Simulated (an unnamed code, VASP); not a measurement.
# Ti9Al44O84 (glassy 29TiO2-71Al2O3 (mol %)) in two plane-wave programs

Wanted: the spread between two codes on one cell, functional and k mesh. Of the first pair: The structure shown is the start of the unnamed-code relaxation below; VASP solves that cell, so the two are compared at the walk's first step.

Program: the unnamed code. Level of theory: plane waves, with VASP 6.6.1 beside it; PBE. Results are calculated unless marked as measured.

## (1) Starting point

The cell holds 137 atoms: 9 Ti, 44 Al and 84 O. Cell: a = 11.680 Å, b = 11.491 Å, c = 11.386 Å, α = 88.0°, β = 89.4°, γ = 89.6°. As first built, before any earlier steps moved the atoms or strained the cell (in the runner's words): 137 atoms (9 Ti, 44 Al, 84 O) placed at random at 3.12 g/cm^3, melted at 4000 K for 10 ps at fixed volume with the Morse and Coulomb pair potential with partial charges (Pedone, Malavasi, Menziani, Cormack and Segre, J. Phys. Chem. B 110, 11780 (2006)). Quenched from 4000 K to 300 K at 1000 K/ps and fixed volume, held 10 ps at zero pressure.

## (2) the unnamed code: relaxation, PBE

The unnamed code runs on its default PAW (the set named soft_2) files.

The two programs are compared at the cell with which this relaxation starts, whose forces are those of its first step.

Input file input.yaml:

```yaml
crystal:
  lattice:
    - [11.67935, 0.04094, 0.0566]
    - [0.04094, 11.48872, 0.20216]
    - [0.0566, 0.20216, 11.38449]
  atoms:
    - { symbol: Ti, position: [0.36728, 0.73565, 0.83342] }
    - { symbol: Ti, position: [0.07146, 0.91486, 0.37785] }
    - { symbol: Ti, position: [0.39267, 0.20817, 0.40041] }
    - { symbol: Ti, position: [0.79741, 0.5792, 0.2057] }
    - { symbol: Ti, position: [0.028, 0.50611, 0.64068] }
    - { symbol: Ti, position: [0.00085, 0.81848, 0.87951] }
    - { symbol: Ti, position: [0.59251, 0.24541, 0.97803] }
    - { symbol: Ti, position: [0.42355, 0.79811, 0.37828] }
    - { symbol: Ti, position: [0.37335, 0.37564, 0.6639] }
    - { symbol: Al, position: [0.34417, 0.96853, 0.97411] }
    - { symbol: Al, position: [0.84711, 0.29268, 0.2943] }
    - { symbol: Al, position: [0.00606, 0.4653, 0.13046] }
    - { symbol: Al, position: [0.86326, 0.28256, 0.05641] }
    - { symbol: Al, position: [0.68843, 0.83307, 0.28085] }
    - { symbol: Al, position: [0.38937, 0.99009, 0.19585] }
    - { symbol: Al, position: [0.11311, 0.29574, 0.7611] }
    - { symbol: Al, position: [0.05922, 0.72347, 0.15852] }
    - { symbol: Al, position: [0.15682, 0.33514, 0.03072] }
    - { symbol: Al, position: [0.834, 0.71509, 0.68744] }
    - { symbol: Al, position: [0.59018, 0.89661, 0.73488] }
    - { symbol: Al, position: [0.36312, 0.26208, 0.14681] }
    - { symbol: Al, position: [0.2523, 0.52305, 0.19875] }
    - { symbol: Al, position: [0.83435, 0.9196, 0.51166] }
    - { symbol: Al, position: [0.76804, 0.06859, 0.67247] }
    - { symbol: Al, position: [0.13178, 0.7877, 0.65209] }
    - { symbol: Al, position: [0.69688, 0.10671, 0.162] }
    - { symbol: Al, position: [0.34434, 0.22414, 0.865] }
    - { symbol: Al, position: [0.39494, 0.46067, 0.95171] }
    - { symbol: Al, position: [0.95513, 0.13902, 0.43599] }
    - { symbol: Al, position: [0.53678, 0.6245, 0.20776] }
[... 101 atom lines left out ...]
    - { symbol: O, position: [0.00657, 0.32659, 0.0584] }
    - { symbol: O, position: [0.69409, 0.34083, 0.32956] }
    - { symbol: O, position: [0.72681, 0.82633, 0.43012] }
    - { symbol: O, position: [0.7254, 0.33951, 0.01523] }
    - { symbol: O, position: [0.7767, 0.55297, 0.36104] }
    - { symbol: O, position: [0.89491, 0.79757, 0.57999] }
kpoints:
  mp_grid: { grid: [1, 1, 1] }
hamiltonian:
  xc: pbe
scf:
  occupations: { method: fixed }
output:
  forces: true
  eigenvalues: true
  stress: true
relax:
  f_tol: 0.05
  max_steps: 70
```

Started as:

```
dft run input.yaml --threads 4 --pin off --max-ram 8192MiB --backend cpu --events-out ev --progress --plain --runs-dir out
```

Numbers of over 12 decimals in the logs are rounded to 6 here.

Log:

```text
Warning: output.stress: scf.convergence.dr2_threshold = 1e-7 eV (the SCF's general default) is looser than the 1.08e-8 eV advised for a printed stress (1e-10 eV for each atom of the cell: 137, of which 108 are counted). What an SCF threshold leaves in a stress goes as its square root, and in the free energy as the threshold itself, and one threshold admits the most on a small cell: [figures from the program's tests c [...]
Engine: dft, x86_64-unknown-linux-gnu
Pseudopotentials: kind: paw
Pseudopotential: Ti, paw, valence charge 12, recommended cutoff 420 eV (normal), Ti.paw
Pseudopotential: Al, paw, valence charge 3, recommended cutoff 420 eV (normal), Al.paw
Pseudopotential: O, paw, valence charge 6, recommended cutoff 420 eV (normal), O.paw
Functional definition: PBE
  parameter kappa = 0.804
  parameter beta = 0.066725
  exchange = pbe_x(kappa = kappa, mu = beta*pi^2/3)
  correlation = pbe_c(beta = beta)
Crystal: 137 atoms, lattice volume = 1527.048 Å³
Basis set: ecut = 420 eV, 29861 PW (Γ), exchange–correlation on 160×160×160 points (8 copies of the dense FFT grid, shifted against one another)
Bands: 509, of which v1, the nominal top of the filled ones, is band 372 counted from 1 (371 counted from 0)
Symmetry: 1 space group operations
Space group: P1 (ITA 1), of the structure as read, at distance tolerance 1.2e-4 Å
k-points: 1
Non-local potential: Ti, projectors of the file, l = 0: 3, l = 1: 2, l = 2: 3, l = 3: 1
Non-local potential: Al, projectors of the file, l = 0: 2, l = 1: 2, l = 2: 1
Non-local potential: O, projectors of the file, l = 0: 2, l = 1: 2, l = 2: 1
PAW form: soft (Blöchl's): semilocal exchange-correlation on the pseudo side does not see the compensation charge
PAW one-centre angular grid: Ti, 590 points (default); XC on 64 Gauss nodes
PAW one-centre angular grid: Al, 110 points (default); XC on 64 Gauss nodes
PAW one-centre angular grid: O, 110 points (default); XC on 64 Gauss nodes
Initial density: superposition of atomic densities (neutral atoms: chi_scale 0, normalization atom), corrected by the library's trained network
Initial wavefunctions: pseudopotential atomic-orbital guess
Functional: x = pbe(κ = 0.804, μ = 0.219515), c = pbe(β = 0.066725)
SCF iter   1: F=—  HF=-93992.051972 eV  |F-HF|=—  |Δ(HF+E_count)|=         —  Δρ=3.69e-3  dr2=3.15e-1  ethr=1.77e-3  ⟨swp⟩=4.0  Hψ=1791  notcnv=0  defer=134
preconditioner: auto → Resta (q_TF=auto, 2.420 Å⁻¹)  ε∞=4.2  [insulator: Δε(μ)=2.526 eV  Ē_g=13.819 eV  n_scr=366 (ndim 8)  ℏωp=24.6 eV  f_vac=0.061  ε∞_Penn≈4.2]
SCF iter   2: F=—  HF=-93992.007979 eV  |F-HF|=—  |Δ(HF+E_count)|=   4.40e-2  Δρ=2.07e-3  dr2=7.65e-2  ethr=4.24e-5  ⟨swp⟩=3.0  Hψ=944  notcnv=0  defer=131
SCF iter   3: F=—  HF=-93992.003923 eV  |F-HF|=—  |Δ(HF+E_count)|=   4.06e-3  Δρ=1.17e-3  dr2=3.53e-2  ethr=1.03e-5  ⟨swp⟩=2.0  Hψ=733  notcnv=0  defer=135
SCF iter   4: F=—  HF=-93992.000673 eV  |F-HF|=—  |Δ(HF+E_count)|=   3.25e-3  Δρ=7.15e-4  dr2=1.01e-2  ethr=4.75e-6  ⟨swp⟩=2.0  Hψ=879  notcnv=0  defer=135
SCF iter   5: F=—  HF=-93991.999200 eV  |F-HF|=—  |Δ(HF+E_count)|=   1.47e-3  Δρ=2.48e-4  dr2=9.81e-4  ethr=1.36e-6  ⟨swp⟩=2.0  Hψ=750  notcnv=0  defer=135
SCF iter   6: F=—  HF=-93991.999277 eV  |F-HF|=—  |Δ(HF+E_count)|=   7.76e-5  Δρ=1.54e-4  dr2=3.86e-4  ethr=1.32e-7  ⟨swp⟩=2.0  Hψ=748  notcnv=0  defer=135
SCF iter   7: F=-93991.999255 eV  HF=-93991.999271 eV  |F-HF|=1.59e-5  |Δ(HF+E_count)|=   5.91e-6  Δρ=5.64e-5  dr2=5.39e-5  ethr=8.40e-9  ⟨swp⟩=13.0  Hψ=3288  notcnv=0
SCF 1 converged in 7 iterations: F = -93991.999255 eV  dr2 = 5.39e-5
  greatest PAW one-centre occupation: 0.999 electrons in one spin orbital (limit 2), on the Ti atom at site 8 (counted from 0), in its partial waves of l = 0
relax step   1: F+E_penalty+E_count = -93991.99925543 eV  Δ(F+E_penalty+E_count) = +0.000e0 eV  max|allowed force component| = 4.208e-1 eV/Å  Δτ_max = 0.0000 Å  (7 SCF iters, dr2 threshold 6.25e-5 eV, accepted)
Initial density: handed on by an earlier stage of this run
[...]
- { symbol: Al, position: [0.754038, 0.980773, 0.927070] }
    - { symbol: Al, position: [0.150649, 0.091130, 0.152362] }
    - { symbol: Al, position: [0.365060, 0.066083, 0.690611] }
    - { symbol: Al, position: [0.541075, 0.016892, 0.497312] }
    - { symbol: Al, position: [0.647473, 0.740420, 0.529330] }
    - { symbol: Al, position: [0.987179, 0.102038, 0.913749] }
    - { symbol: Al, position: [0.597483, 0.364785, 0.213456] }
    - { symbol: Al, position: [0.548999, 0.843349, 0.00571669] }
    - { symbol: Al, position: [0.669583, 0.492076, 0.452419] }
    - { symbol: Al, position: [0.341086, 0.729912, 0.116131] }
    - { symbol: Al, position: [0.208317, 0.574199, 0.487800] }
    - { symbol: Al, position: [0.117322, 0.362074, 0.367420] }
    - { symbol: Al, position: [0.854300, 0.297470, 0.775666] }
    - { symbol: Al, position: [0.592532, 0.574624, 0.717761] }
    - { symbol: Al, position: [0.061101, 0.032984, 0.661381] }
    - { symbol: Al, position: [0.413207, 0.455979, 0.383250] }
    - { symbol: Al, position: [0.156892, 0.568272, 0.876061] }
    - { symbol: Al, position: [0.210866, 0.176893, 0.545414] }
    - { symbol: Al, position: [0.753106, 0.696424, 0.940365] }
    - { symbol: Al, position: [0.680676, 0.245182, 0.456627] }
    - { symbol: Al, position: [0.643343, 0.328874, 0.707897] }
    - { symbol: Al, position: [0.377956, 0.685357, 0.597738] }
    - { symbol: Al, position: [0.693194, 0.472789, 0.938810] }
    - { symbol: O, position: [0.314721, 0.817809, 0.974135] }
    - { symbol: O, position: [0.404793, 0.216487, 0.710872] }
    - { symbol: O, position: [0.216027, 0.303030, 0.639386] }
    - { symbol: O, position: [0.899643, 0.019447, 0.622759] }
    - { symbol: O, position: [0.351450, 0.386376, 0.828035] }
    - { symbol: O, position: [0.420853, 0.344773, 0.496153] }
    - { symbol: O, position: [0.392021, 0.138102, 0.250686] }
    - { symbol: O, position: [0.760439, 0.215341, 0.686149] }
    - { symbol: O, position: [0.926251, 0.984411, 0.397482] }
    - { symbol: O, position: [0.537607, 0.536339, 0.381883] }
    - { symbol: O, position: [0.302677, 0.711732, 0.456193] }
    - { symbol: O, position: [0.072580, 0.902521, 0.757450] }
    - { symbol: O, position: [0.756712, 0.731090, 0.184954] }
    - { symbol: O, position: [0.862425, 0.745353, 0.841477] }
    - { symbol: O, position: [0.541608, 0.430493, 0.970155] }
    - { symbol: O, position: [0.588266, 0.233863, 0.827803] }
    - { symbol: O, position: [0.118937, 0.891130, 0.538313] }
    - { symbol: O, position: [0.269596, 0.499672, 0.361730] }
    - { symbol: O, position: [0.348344, 0.836622, 0.231355] }
    - { symbol: O, position: [0.463075, 0.949056, 0.377863] }
    - { symbol: O, position: [0.422155, 0.227652, 0.00357018] }
    - { symbol: O, position: [0.826706, 0.186248, 0.181679] }
    - { symbol: O, position: [0.528743, 0.436183, 0.701888] }
    - { symbol: O, position: [0.032729, 0.809175, 0.033973] }
[...]
- { symbol: O, position: [0.314636, 0.597472, 0.906626] }
    - { symbol: O, position: [0.098664, 0.701808, 0.823243] }
    - { symbol: O, position: [0.00465911, 0.326727, 0.054092] }
    - { symbol: O, position: [0.694384, 0.344371, 0.331810] }
    - { symbol: O, position: [0.733317, 0.820078, 0.428618] }
    - { symbol: O, position: [0.724796, 0.337460, 0.018419] }
    - { symbol: O, position: [0.778656, 0.557511, 0.362857] }
    - { symbol: O, position: [0.900968, 0.795764, 0.583592] }
```

Elapsed: 2.7 min, on 4 threads of Intel Xeon Platinum 8259CL at 2.50GHz (Skylake/Cascade Lake), shared host; peak memory 2.4 GiB.

## (3) VASP: single point, PBE, start cell, pair 1

The same cell, functional and mesh now go to VASP, with its own data sets.

Lines of VASP's logs that name or quote its potential files are left out.

Input file INCAR:

```
SYSTEM = Ti9Al44O84
PREC = Accurate
ENCUT = 520
EDIFF = 1E-06
NELM = 120
ISMEAR = 0
SIGMA = 0.01
LREAL = Auto
ALGO = Normal
GGA = PE
NBANDS = 467
LASPH = .TRUE.
LORBIT = 11
LWAVE = .FALSE.
LCHARG = .FALSE.
ISIF = 2
GGA_COMPAT = .FALSE.
EFERMI = MIDGAP
```

Input file POSCAR:

```
Ti9Al44O84
1.0
   11.6793500000      0.0409400000      0.0566000000
    0.0409400000     11.4887200000      0.2021600000
    0.0566000000      0.2021600000     11.3844900000
Ti Al O
9 44 84
Direct
    0.3672816343      0.7356501637      0.8334227376
    0.0714559772      0.9148616063      0.3778480344
    0.3926686229      0.2081673816      0.4004124768
    0.7974112421      0.5792002872      0.2056987527
    0.0279996335      0.5061080857      0.6406787138
    0.0008486064      0.8184778842      0.8795113773
    0.5925069971      0.2454080681      0.9780282129
    0.4235522404      0.7981121894      0.3782761092
    0.3733465303      0.3756381704      0.6638970717
    0.3441727344      0.9685312130      0.9741078918
    0.8471070851      0.2926804043      0.2943026406
    0.0060591388      0.4652980180      0.1304575265
    0.8632620047      0.2825601015      0.0564115758
    0.6884285476      0.8330727297      0.2808488532
    0.3893693433      0.9900900207      0.1958458479
    0.1131068213      0.2957427691      0.7610978441
    0.0592163818      0.7234686612      0.1585219828
    0.1568186824      0.3351434084      0.0307235081
    0.8340031907      0.7150912735      0.6874381345
    0.5901782766      0.8966076895      0.7348803239
    0.3631161826      0.2620792185      0.1468107653
    0.2523031645      0.5230514097      0.1987510699
    0.8343522363      0.9195980720      0.5116583806
    0.7680418823      0.0685898180      0.6724730499
    0.1317832998      0.7877011976      0.6520888851
    0.6968763032      0.1067064047      0.1619997940
    0.3443397794      0.2241358532      0.8650013364
    0.3949426446      0.4606721761      0.9517085754
    0.9551329010      0.1390195702      0.4359910090
    0.5367827454      0.6245014997      0.2077623919
[... 101 atom lines left out ...]
    0.0065692119      0.3265921529      0.0583956166
    0.6940877076      0.3408264348      0.3295635697
    0.7268062968      0.8263314999      0.4301212955
    0.7254032443      0.3395089023      0.0152318687
    0.7766978971      0.5529697167      0.3610394968
    0.8949059758      0.7975659063      0.5799919362
```

Input file KPOINTS:

```
Automatic mesh
0
Gamma
1 1 1
0 0 0
```

The projector-augmented-wave data sets are Ti_sv, Al and O (PBE family, release 64).

Started as:

```
export OMP_NUM_THREADS=3
mpirun -np 1 vasp_gam
```

Log:

```text
[banner, memory and clock lines left out]
running    1 mpi-ranks, on    1 nodes
[...]
Offloading initialized ...    1 GPUs detected
[...]
LDA part: xc-table for (Slater+PW92), standard interpolation
 POSCAR, INCAR and KPOINTS ok, starting setup
[...]
entering main loop
       N       E                     dE             d eps       ncg     rms          rms(c)
DAV:   1     0.907926070234E+04    0.90793E+04   -0.42601E+05   934   0.169E+03
DAV:   2     0.106462315563E+03   -0.89728E+04   -0.84593E+04  1094   0.453E+02
DAV:   3    -0.115375500773E+04   -0.12602E+04   -0.12391E+04  1049   0.184E+02
DAV:   4    -0.123565461825E+04   -0.81900E+02   -0.81544E+02  1316   0.474E+01
[...]
DAV:  18    -0.104271490045E+04   -0.59247E-05   -0.51678E-05  1268   0.180E-02    0.151E-02
DAV:  19    -0.104271490077E+04   -0.31527E-06   -0.21343E-05  1092   0.107E-02    0.728E-03
DAV:  20    -0.104271490074E+04    0.30945E-07   -0.46145E-06   996   0.529E-03
   1 F= -.10427149E+04 E0= -.10427149E+04  d E =0.000000E+00
```

Hardware: 1 × NVIDIA H100 80GB HBM3 (shared with other runs) with 1 MPI rank × 3 threads of AMD EPYC 7R13 (Zen 3), shared host.

Parts of OUTCAR (step 3):

```text
  Total       53.2235863     56.1004066     56.6240728      0.3865414     -3.0629076     -0.0796490
  in kB       55.8421551     58.8605132     59.4099435      0.4055591     -3.2136009     -0.0835676
  external PRESSURE =      58.0375373 kB  Pullay stress =       0.0000000 kB

 POSITION                                       TOTAL-FORCE (eV/Angst)
[...]
5.54950     10.95500      4.70810         0.034215      0.387337     -0.112083
      4.95450      2.65050      0.10210        -0.053376     -0.088937      0.018237
      9.65140      2.23230      2.13750         0.122859     -0.219445      0.066988
      6.25700      5.15660      8.07110        -0.120872     -0.018126      0.005774
      0.37180      9.25470      0.49540         0.076723      0.132304      0.438586
      1.58920      0.43960      3.34760         0.212516      0.318543      0.002382
      1.12690      5.42520      5.63520        -0.129862     -0.081529     -0.086047
      5.79230     11.42120      7.61200        -0.090891     -0.052058      0.039863
      9.16150      6.60740      0.36210         0.253990     -0.174700      0.184190
     11.45990      4.20090      8.11450        -0.052108     -0.051252     -0.190908
      1.46160      5.10060      2.72020        -0.029744     -0.036374     -0.012596
      0.55530      0.98650      0.55010        -0.116172     -0.084524      0.110569
      3.43400      9.02030      8.12920        -0.203814      0.223878     -0.251267
      5.49350      7.69580      8.48620         0.149384     -0.100464     -0.012985
[...]
-----------------------------------------------------------------------------------
    total drift:                               -0.011356      0.043066     -0.033181

  FREE ENERGIE OF THE ION-ELECTRON SYSTEM (eV)
  ---------------------------------------------------
  free  energy   TOTEN  =     -1042.7149007393 eV

  energy  without entropy=    -1042.7149007393  energy(sigma->0) =    -1042.71490074

[... 3 further parts left out ...]
[key lines of the parts left out:]
E-fermi :   5.0924
```

The run ends at a pressure of 5.80 GPa, with forces up to 0.62 eV/Å.

## (4) Side by side

Known differences besides the potentials themselves: fixed occupations in the unnamed code, narrow Gaussian smearing in VASP; the cutoff is 420 eV in the unnamed code and 520 eV in VASP (PREC = Accurate, projectors in real space). Total energies have different zeros and are not compared.

Forces on 7 of the 137 atoms, those with the largest forces and the largest differences (eV/Å; atoms numbered as in POSCAR):

| atom | unnamed code x, y, z | VASP x, y, z |
| --- | --- | --- |
| Ti3 | 0.118, 0.104, -0.342 | 0.146, 0.157, -0.432 |
| O69 | -0.104, -0.209, -0.421 | -0.106, -0.210, -0.573 |
| O77 | 0.053, 0.149, 0.323 | 0.077, 0.132, 0.439 |
| O89 | 0.000, -0.375, 0.249 | -0.026, -0.451, 0.348 |
| O124 | -0.365, -0.021, 0.087 | -0.466, 0.036, 0.117 |
| O136 | 0.199, 0.071, 0.309 | 0.190, 0.059, 0.400 |
| O137 | 0.359, -0.057, -0.168 | 0.380, -0.034, -0.198 |

The forces differ by 25 meV/Å r.m.s., which is 19.4 % of the r.m.s. force of 0.131 eV/Å (both taken over all components).

## (5) the unnamed code: relaxation, PBE

This run makes the geometry at which the two programs are then compared.

The structure compared here is the end of the unnamed-code relaxation.

This is the run of step 2 again, met here at its other cell.

(Part 1 of 2 ends here.)

[Lines on the potential files, build, host, timing and source positions are cut from VASP's logs without a mark.]

[Logs are printed without paths, hosts, clocks, repeated set-up lines and the standing remarks that a program may print on its own settings, such as how far it seeks lower states.]

[Hosts, paths, dates, database ids (printed as entryN), source tags and the programs' standing remarks are cut or masked in the printed files.]

[VASP runs that did not converge can be left out without a line of their own.]
